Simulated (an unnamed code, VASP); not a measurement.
# ZnGeP2: VASP beside the unnamed code

Wanted: the spread between two codes on one cell, functional and k mesh. The cell is taken from a series of runs on this material, whose earlier steps may have relaxed, scaled, displaced or heated it; both programs get it as it stands.

Program: the unnamed code. Level of theory: plane waves, with VASP 6.6.1 beside it; dielectric response at PBEsol and single point at PBEsol. Results are calculated unless marked as measured.

**1. The starting structure**

The structure is tetragonal, space group I-42d (No. 122). Conventional cell: a = 5.460 Å, b = 5.460 Å, c = 10.760 Å, α = 90.00°, β = 90.00°, γ = 90.00°. Zn has 4 P at 2.40 Å nearest. Ge has 4 P at 2.31 Å nearest. P has 2 Ge at 2.31 Å and 2 Zn at 2.40 Å nearest. Farther neighbours are not listed.

**2. VASP: dielectric response, PBEsol**

The response to a field tests empty states and converges slowly with the mesh.

Lines of VASP's logs that name or quote its potential files are left out.

Input file INCAR:

```
SYSTEM = ZnGeP2
PREC = Accurate
ENCUT = 410
EDIFF = 1E-08
NELM = 100
ISMEAR = 0
SIGMA = 0.01
LREAL = .FALSE.
ALGO = Normal
GGA = PS
NBANDS = 44
LORBIT = 11
LWAVE = .FALSE.
LCHARG = .FALSE.
KPAR = 2
ISIF = 2
LEPSILON = .TRUE.
```

Input file POSCAR:

```
ZnGeP2
1.0
   -2.7300000000      2.7300000000      5.3800000000
    2.7300000000     -2.7300000000      5.3800000000
    2.7300000000      2.7300000000     -5.3800000000
Zn Ge P
2 2 4
Direct
    0.0000000000      0.0000000000      0.0000000000
    0.7500000000      0.2500000000      0.5000000000
    0.5000000000      0.5000000000      0.0000000000
    0.2500000000      0.7500000000      0.5000000000
    0.3750000000      0.3890000000      0.5140000000
    0.6110000000      0.1250000000      0.9860000000
    0.8750000000      0.8610000000      0.4860000000
    0.1390000000      0.6250000000      0.0140000000
```

Input file KPOINTS:

```
Automatic mesh
0
Gamma
6 6 6
0 0 0
```

PAW data sets: Zn, Ge_d and P (PBE family, release 64).

On the command line:

```console
$ mpirun -np 2 vasp_std
```

Numbers of over 12 decimals in the logs are rounded to 6 here.

The log of the run:

```text
[banner, memory and clock lines left out]
running    2 mpi-ranks, on    1 nodes
 distrk:  each k-point on    1 cores,    2 groups
 distr:  one band on    1 cores,    1 groups

 POSCAR found type information on POSCAR ZnGeP
 POSCAR found :  3 types and       8 ions
|                                                                             |
|               ----> ADVICE to this user running VASP <----                  |
|                                                                             |
|     You enforced a specific xc type in the INCAR file but a different       |
|     [... a line on the potential file left out ...]
|     I HOPE YOU KNOW WHAT YOU ARE DOING!                                     |
|                                                                             |

 LDA part: xc-table for (Slater+PW92), standard interpolation
 POSCAR, INCAR and KPOINTS ok, starting setup
 FFT: planning ... GRIDC
 FFT: planning ... GRID_SOFT
 FFT: planning ... GRID
 WAVECAR not read
 entering main loop
       N       E                     dE             d eps       ncg     rms          rms(c)
DAV:   1     0.623811228748E+03    0.62381E+03   -0.29177E+04  3160   0.264E+03
DAV:   2     0.721833103162E+02   -0.55163E+03   -0.53425E+03  2640   0.729E+02
DAV:   3    -0.322764722185E+02   -0.10446E+03   -0.10293E+03  2908   0.190E+02
DAV:   4    -0.387784418102E+02   -0.65020E+01   -0.64748E+01  3236   0.538E+01
DAV:   5    -0.389312268141E+02   -0.15279E+00   -0.15264E+00  3136   0.887E+00    0.102E+01
DAV:   6    -0.377358222000E+02    0.11954E+01   -0.34665E+00  3576   0.375E+01    0.696E+00
DAV:   7    -0.376805508453E+02    0.55271E-01   -0.22972E+00  3124   0.824E+00    0.310E+00
DAV:   8    -0.376614880332E+02    0.19063E-01   -0.77784E-02  3348   0.197E+00    0.126E+00
DAV:   9    -0.376577732752E+02    0.37148E-02   -0.24118E-02  3620   0.152E+00    0.182E-01
DAV:  10    -0.376577160370E+02    0.57238E-04   -0.26256E-03  3316   0.658E-01    0.888E-02
DAV:  11    -0.376578374049E+02   -0.12137E-03   -0.53259E-04  3144   0.174E-01    0.546E-02
DAV:  12    -0.376578594190E+02   -0.22014E-04   -0.49121E-05  3064   0.716E-02    0.149E-02
DAV:  13    -0.376578639714E+02   -0.45524E-05   -0.95600E-06  3376   0.190E-02    0.354E-03
DAV:  14    -0.376578642849E+02   -0.31346E-06   -0.15406E-06  3204   0.119E-02    0.205E-03
DAV:  15    -0.376578643299E+02   -0.45007E-07   -0.17149E-07  2892   0.287E-03    0.507E-04
DAV:  16    -0.376578643082E+02    0.21679E-07   -0.18880E-08  2048   0.163E-03    0.341E-04
DAV:  17    -0.376578642885E+02    0.19691E-07   -0.84151E-09  1712   0.145E-03    0.687E-05
DAV:  18    -0.376578642956E+02   -0.70304E-08   -0.17662E-09  1600   0.347E-04
   1 F= -.37657864E+02 E0= -.37657864E+02  d E =-.568214E-41
 Linear response reoptimize wavefunctions to high precision
DAV:   1    -0.376578642961E+02   -0.48567E-09   -0.40623E-10  1596   0.125E-04
DAV:   2    -0.376578642961E+02   -0.74579E-10   -0.89702E-11  1592   0.672E-05
 Linear response G [H, r] |phi>, progress :
  Direction:   1
       N       E                     dE             d eps       ncg     rms
RMM:   1    -0.108837376284E+03   -0.10884E+03    0.51982E+03  2900   0.976E+02
RMM:   2    -0.178413364975E+03   -0.69576E+02   -0.16824E+02  5799   0.543E+01
RMM:   3    -0.180830731166E+03   -0.24174E+01   -0.13848E+01  6165   0.125E+01
RMM:   4    -0.180880154931E+03   -0.49424E-01   -0.46431E-01  6158   0.258E+00
RMM:   5    -0.180882499861E+03   -0.23449E-02   -0.41066E-02  6150   0.679E-01
RMM:   6    -0.180883987829E+03   -0.14880E-02   -0.67556E-03  6203   0.191E-01
RMM:   7    -0.180883938159E+03    0.49670E-04    0.14878E-03  6288   0.632E-02
RMM:   8    -0.180884078843E+03   -0.14068E-03    0.35064E-04  6344   0.285E-02
RMM:   9    -0.180884114962E+03   -0.36119E-04    0.67528E-05  6242   0.195E-02
RMM:  10    -0.180884097991E+03    0.16971E-04   -0.60664E-04  6158   0.171E-02
RMM:  11    -0.180884102992E+03   -0.50007E-05   -0.76256E-04  6042   0.165E-02
RMM:  12    -0.180884084041E+03    0.18951E-04    0.27411E-05  5996   0.163E-02
RMM:  13    -0.180884116198E+03   -0.32157E-04   -0.12247E-03  5934   0.164E-02
 Linear response G [H, r] |phi>, progress :
  Direction:   2
       N       E                     dE             d eps       ncg     rms
RMM:   1    -0.108910071345E+03   -0.10891E+03    0.52101E+03  2893   0.974E+02
RMM:   2    -0.175869903255E+03   -0.66960E+02   -0.17465E+02  5792   0.544E+01
RMM:   3    -0.178691679473E+03   -0.28218E+01   -0.16409E+01  6150   0.127E+01
RMM:   4    -0.178736089559E+03   -0.44410E-01   -0.46530E-01  6161   0.264E+00
RMM:   5    -0.178741145588E+03   -0.50560E-02   -0.38182E-02  6142   0.706E-01
RMM:   6    -0.178743482205E+03   -0.23366E-02   -0.61739E-03  6168   0.203E-01
RMM:   7    -0.178743611174E+03   -0.12897E-03    0.36202E-03  6205   0.658E-02
[...]
RMM:   9    -0.179954434302E+03    0.15383E-03    0.17322E-03  6356   0.197E-02
RMM:  10    -0.179954856783E+03   -0.42248E-03   -0.47921E-03  6196   0.166E-02
RMM:  11    -0.179954872799E+03   -0.16016E-04   -0.42341E-03  6094   0.156E-02
RMM:  12    -0.179954764115E+03    0.10868E-03   -0.26796E-03  6004   0.154E-02
RMM:  13    -0.179954695104E+03    0.69012E-04   -0.31417E-03  6001   0.153E-02
 Linear response to external field (no local field effect), progress :
  Direction:   1
[...]
Linear response to external field (no local field effect), progress :
  Direction:   3
       N       E                     dE             d eps       ncg     rms          rms(c)
RMM:   1    -0.731853971559E+00   -0.73185E+00    0.22415E+01  2966   0.313E+01
RMM:   2    -0.533181348931E+01   -0.46000E+01   -0.14354E+00  5822   0.386E+00
RMM:   3    -0.541252220023E+01   -0.80709E-01   -0.17284E-01  5587   0.916E-01
RMM:   4    -0.541556654858E+01   -0.30443E-02   -0.14841E-02  5733   0.260E-01
RMM:   5    -0.541580385653E+01   -0.23731E-03   -0.21736E-03  5751   0.766E-02
RMM:   6    -0.541585505775E+01   -0.51201E-04   -0.36194E-04  5730   0.248E-02
RMM:   7    -0.541586436193E+01   -0.93042E-05   -0.78195E-05  5777   0.879E-03
RMM:   8    -0.541586566393E+01   -0.13020E-05   -0.35211E-05  5651   0.327E-03
RMM:   9    -0.541586591605E+01   -0.25211E-06   -0.22604E-04  5428   0.156E-03
RMM:  10    -0.541586593179E+01   -0.15746E-07   -0.98018E-05  4809   0.997E-04
RMM:  11    -0.541586588957E+01    0.42226E-07   -0.46324E-05  4424   0.839E-04
RMM:  12    -0.541586590378E+01   -0.14213E-07   -0.68844E-05  4245   0.772E-04
RMM:  13    -0.541586585722E+01    0.46557E-07   -0.75006E-05  4108   0.750E-04
RMM:  14    -0.541586589118E+01   -0.33963E-07   -0.63718E-05  4068   0.740E-04
RMM:  15    -0.541586583853E+01    0.52650E-07   -0.77144E-05  4041   0.738E-04
 change of polarisation eV/A/(eV/A) component  3 :    -0.850    -0.464    10.832
 dielectric tensor                  component  3 :    -0.959    -0.524    13.221
 Linear response to external field, progress :
  Direction:   1
       N       E                     dE             d eps       ncg     rms          rms(c)
RMM:   1    -0.723095646081E+00   -0.72310E+00    0.21875E+01  6671   0.311E+01
RMM:   2    -0.512445418793E+01   -0.44014E+01   -0.13288E+00 13311   0.391E+00    0.314E+00
RMM:   3    -0.498327710748E+01    0.14118E+00   -0.34030E-01 12790   0.193E+00    0.169E+00
RMM:   4    -0.507824246848E+01   -0.94965E-01   -0.27071E-01 13553   0.157E+00    0.449E-01
RMM:   5    -0.511925613960E+01   -0.41014E-01   -0.18887E-02 13026   0.447E-01    0.169E-01
RMM:   6    -0.514187175154E+01   -0.22616E-01   -0.21778E-03 13264   0.151E-01    0.573E-02
RMM:   7    -0.514708836159E+01   -0.52166E-02   -0.32129E-04 13065   0.608E-02    0.184E-02
RMM:   8    -0.514866130759E+01   -0.15729E-02   -0.11511E-04 12892   0.237E-02    0.684E-03
RMM:   9    -0.514867851796E+01   -0.17210E-04    0.50164E-05 12567   0.822E-03    0.131E-03
RMM:  10    -0.514877214877E+01   -0.93631E-04    0.63517E-05 12898   0.373E-03    0.105E-03
RMM:  11    -0.514877593274E+01   -0.37840E-05   -0.31509E-06 13030   0.174E-03    0.336E-04
RMM:  12    -0.514877544514E+01    0.48760E-06    0.56914E-06 13659   0.114E-03    0.104E-04
RMM:  13    -0.514877756457E+01   -0.21194E-05   -0.15681E-05 12388   0.804E-04    0.611E-05
RMM:  14    -0.514877797506E+01   -0.41049E-06   -0.65569E-06 11052   0.714E-04    0.290E-05
RMM:  15    -0.514877833545E+01   -0.36039E-06   -0.27870E-05  9639   0.685E-04    0.968E-06
 change of polarisation eV/A/(eV/A) component  1 :     9.756     0.022    -0.477
 dielectric tensor                  component  1 :    12.007     0.025    -0.539
 Linear response to external field, progress :
  Direction:   2
       N       E                     dE             d eps       ncg     rms          rms(c)
RMM:   1    -0.723097617771E+00   -0.72310E+00    0.21875E+01  6671   0.311E+01
RMM:   2    -0.512434967259E+01   -0.44013E+01   -0.13203E+00 13306   0.391E+00    0.314E+00
RMM:   3    -0.498326727749E+01    0.14108E+00   -0.34397E-01 12789   0.193E+00    0.169E+00
RMM:   4    -0.507832204258E+01   -0.95055E-01   -0.27270E-01 13559   0.157E+00    0.449E-01
RMM:   5    -0.511915528316E+01   -0.40833E-01   -0.18867E-02 13039   0.446E-01    0.169E-01
RMM:   6    -0.514198138711E+01   -0.22826E-01   -0.25549E-03 13252   0.150E-01    0.567E-02
RMM:   7    -0.514711487652E+01   -0.51335E-02   -0.41921E-04 13068   0.602E-02    0.184E-02
RMM:   8    -0.514868889318E+01   -0.15740E-02   -0.13597E-04 12888   0.235E-02    0.660E-03
RMM:   9    -0.514871431755E+01   -0.25424E-04   -0.35654E-05 12574   0.812E-03    0.127E-03
RMM:  10    -0.514880023547E+01   -0.85918E-04   -0.37033E-05 12925   0.364E-03    0.101E-03
RMM:  11    -0.514880419061E+01   -0.39551E-05   -0.15721E-05 13056   0.173E-03    0.337E-04
RMM:  12    -0.514880330017E+01    0.89043E-06   -0.34759E-05 13715   0.115E-03    0.105E-04
RMM:  13    -0.514880517557E+01   -0.18754E-05   -0.39715E-05 12243   0.818E-04    0.611E-05
RMM:  14    -0.514880611305E+01   -0.93748E-06   -0.45107E-05 10946   0.733E-04    0.282E-05
RMM:  15    -0.514880598536E+01    0.12770E-06   -0.44790E-05  9462   0.706E-04    0.944E-06
 change of polarisation eV/A/(eV/A) component  2 :    -0.876     9.756    -0.005
 dielectric tensor                  component  2 :    -0.988    12.008    -0.005
 Linear response to external field, progress :
  Direction:   3
       N       E                     dE             d eps       ncg     rms          rms(c)
RMM:   1    -0.731853753771E+00   -0.73185E+00    0.22415E+01  4549   0.313E+01
RMM:   2    -0.533177751337E+01   -0.45999E+01   -0.14350E+00  8956   0.386E+00    0.316E+00
RMM:   3    -0.521791513637E+01    0.11386E+00   -0.29464E-01  8593   0.187E+00    0.174E+00
RMM:   4    -0.534164262468E+01   -0.12373E+00   -0.26516E-01  9159   0.169E+00    0.368E-01
RMM:   5    -0.537715864245E+01   -0.35516E-01   -0.15959E-02  8813   0.481E-01    0.812E-02
RMM:   6    -0.539268349366E+01   -0.15525E-01   -0.18390E-03  8954   0.164E-01    0.385E-02
RMM:   7    -0.539394579558E+01   -0.12623E-02   -0.17588E-04  8631   0.533E-02    0.728E-03
RMM:   8    -0.539533518693E+01   -0.13894E-02    0.38199E-06  8819   0.192E-02    0.432E-03
RMM:   9    -0.539513487173E+01    0.20032E-03    0.17527E-06  8728   0.728E-03    0.867E-04
RMM:  10    -0.539522284227E+01   -0.87971E-04    0.35406E-05  8712   0.275E-03    0.498E-04
RMM:  11    -0.539524829837E+01   -0.25456E-04   -0.28803E-06  8941   0.147E-03    0.139E-04
RMM:  12    -0.539524182242E+01    0.64760E-05   -0.65117E-06  8928   0.949E-04    0.541E-05
RMM:  13    -0.539524123960E+01    0.58282E-06   -0.16702E-06  7689   0.770E-04    0.164E-05
RMM:  14    -0.539524156142E+01   -0.32182E-06    0.85656E-08  6335   0.695E-04    0.697E-06
 change of polarisation eV/A/(eV/A) component  3 :    -0.667     0.002    10.207
 dielectric tensor                  component  3 :    -0.753     0.002    12.516
 Born effective charges drift removed
```

Hardware: 2 MPI ranks of Intel Xeon 6975P-C (Granite Rapids), shared host.

From OUTCAR (step 2):

```text
ion  position               nearest neighbor table
   1  0.000  0.000  0.000-   7 2.40   6 2.40   8 2.40   5 2.40
   2  0.750  0.250  0.500-   6 2.40   5 2.40   7 2.40   8 2.40
   3  0.500  0.500  0.000-   5 2.31   6 2.31   7 2.31   8 2.31
   4  0.250  0.750  0.500-   5 2.31   6 2.31   7 2.31   8 2.31
   5  0.375  0.389  0.514-   3 2.31   4 2.31   2 2.40   1 2.40
   6  0.611  0.125  0.986-   3 2.31   4 2.31   2 2.40   1 2.40
   7  0.875  0.861  0.486-   3 2.31   4 2.31   1 2.40   2 2.40
   8  0.139  0.625  0.014-   3 2.31   4 2.31   1 2.40   2 2.40

  LATTYP: Found a body centered tetragonal cell.
 ALAT       =     5.4600000000
 C/A-ratio  =     1.9706959707

 Subroutine GETGRP returns: Found  8 space group operations
 (whereof  4 operations were pure point group operations)

The static configuration has the point symmetry S_4 .
 The point group associated with its full space group is D_2d.

 Found     30 irreducible k-points:

   k-points           NKPTS =     30   k-points in BZ     NKDIM =     30   number of bands    NBANDS=     44

   dimension x,y,z NGX =    48 NGY =   48 NGZ =   48
   dimension x,y,z NGXF=    96 NGYF=   96 NGZF=   96

   ENCUT  =  410.0 eV  30.13 Ry    5.49 a.u.  10.93 10.93 10.93*2*pi/ulx,y,z

   NELECT =      72.0000    total number of electrons

 k-points in reciprocal lattice and weights: Automatic mesh
   0.00000000  0.00000000  0.00000000       0.005
   0.16666667  0.00000000 -0.00000000       0.037
   0.33333333  0.00000000 -0.00000000       0.037
   0.50000000  0.00000000  0.00000000       0.019
   0.16666667  0.16666667 -0.00000000       0.037
   0.33333333  0.16666667 -0.00000000       0.074
   0.50000000  0.16666667  0.00000000       0.074
  -0.33333333  0.16666667 -0.00000000       0.074
  -0.16666667  0.16666667  0.00000000       0.019
[...]
-0.33333333 -0.33333333  0.33333333       0.009
   0.50000000  0.50000000  0.50000000       0.005

 average (electrostatic) potential at core
       1 -34.6482       2 -34.6482       3 -74.9789       4 -74.9789       5 -84.0421
       6 -84.0421       7 -84.0421       8 -84.0421

  Total       -0.8959947     -0.8959947     -1.3123353      0.0000000     -0.0000000      0.0000000
  in kB       -8.9505238     -8.9505238    -13.1095516      0.0000000     -0.0000000      0.0000000
  external PRESSURE =     -10.3368664 kB  Pullay stress =       0.0000000 kB

  energy-cutoff  :      410.00
  volume of cell :      160.39
      direct lattice vectors                 reciprocal lattice vectors
    -2.730000000  2.730000000  5.380000000     0.000000000  0.183150183  0.092936803
     2.730000000 -2.730000000  5.380000000     0.183150183  0.000000000  0.092936803
     2.730000000  2.730000000 -5.380000000     0.183150183  0.183150183  0.000000000

 POSITION                                       TOTAL-FORCE (eV/Angst)
 -----------------------------------------------------------------------------------
      0.00000      0.00000      0.00000         0.000000     -0.000000     -0.000000
      0.00000      2.73000      2.69000         0.000000     -0.000000     -0.000000
      0.00000      0.00000      5.38000         0.000000     -0.000000     -0.000000
      2.73000      0.00000      2.69000         0.000000     -0.000000     -0.000000
      1.44144      1.36500      1.34500        -0.696370     -0.000000      0.000000
      1.36500      4.01856     -1.34500         0.000000      0.696370     -0.000000
      1.28856      1.36500      6.72500         0.696370      0.000000     -0.000000
      1.36500     -1.28856      4.03500         0.000000     -0.696370      0.000000
 -----------------------------------------------------------------------------------
    total drift:                                0.000023      0.000023      0.000013

 MACROSCOPIC STATIC DIELECTRIC TENSOR (including local field effects in DFT)
 ------------------------------------------------------
          12.007527     0.000000     0.000000
          -0.000000    12.007527     0.000000
          -0.000000     0.000000    12.516226
 ------------------------------------------------------

 PIEZOELECTRIC TENSOR (including local field effects)  for field in x, y, z        (C/m^2)
          XX          YY          ZZ          XY          YZ          ZX
  --------------------------------------------------------------------------------
  x     0.00000     0.00000     0.00000     0.00000    -0.59310     0.00000
  y     0.00000    -0.00000     0.00000     0.00000     0.00000    -0.59310
  z     0.00000     0.00000     0.00000    -0.65267     0.00000     0.00000

 BORN EFFECTIVE CHARGES (including local field effects) (in |e|, cummulative output)
 ---------------------------------------------------------------------------------
 ion    1
    1     1.77947     0.05779    -0.00000
    2    -0.05779     1.77947     0.00000
    3     0.00000     0.00000     1.56292
 ion    2
    1     1.77947    -0.05779     0.00000
    2     0.05779     1.77947     0.00000
    3     0.00000     0.00000     1.56292
 ion    3
    1     2.06089    -0.20176    -0.00000
    2     0.20176     2.06089     0.00000
    3     0.00000     0.00000     2.29710
 ion    4
    1     2.06089     0.20176     0.00000
    2    -0.20176     2.06089     0.00000
    3     0.00000     0.00000     2.29710
 ion    5
    1    -1.83291     0.00000     0.00000
    2     0.00000    -2.00745     0.11847
    3     0.00000    -0.00429    -1.93001
 ion    6
    1    -2.00745     0.00000    -0.11847
    2     0.00000    -1.83291     0.00000
    3     0.00429     0.00000    -1.93001
 ion    7
    1    -1.83291     0.00000     0.00000
    2     0.00000    -2.00745    -0.11847
    3     0.00000     0.00429    -1.93001
 ion    8
    1    -2.00745     0.00000     0.11847
    2     0.00000    -1.83291     0.00000
    3    -0.00429     0.00000    -1.93001
```

The dielectric response converges more slowly with the mesh than energies do, so tensor and charges may still move on a finer one.

[end of part 1 of 2]

[Lines on the potential files, build, host, timing and source positions are cut from VASP's logs without a mark.]

[Logs are printed without paths, hosts, clocks, repeated set-up lines and the standing remarks that a program may print on its own settings, such as how far it seeks lower states.]

[Hosts, paths, dates, database ids (printed as entryN), source tags and the programs' standing remarks are cut or masked in the printed files.]
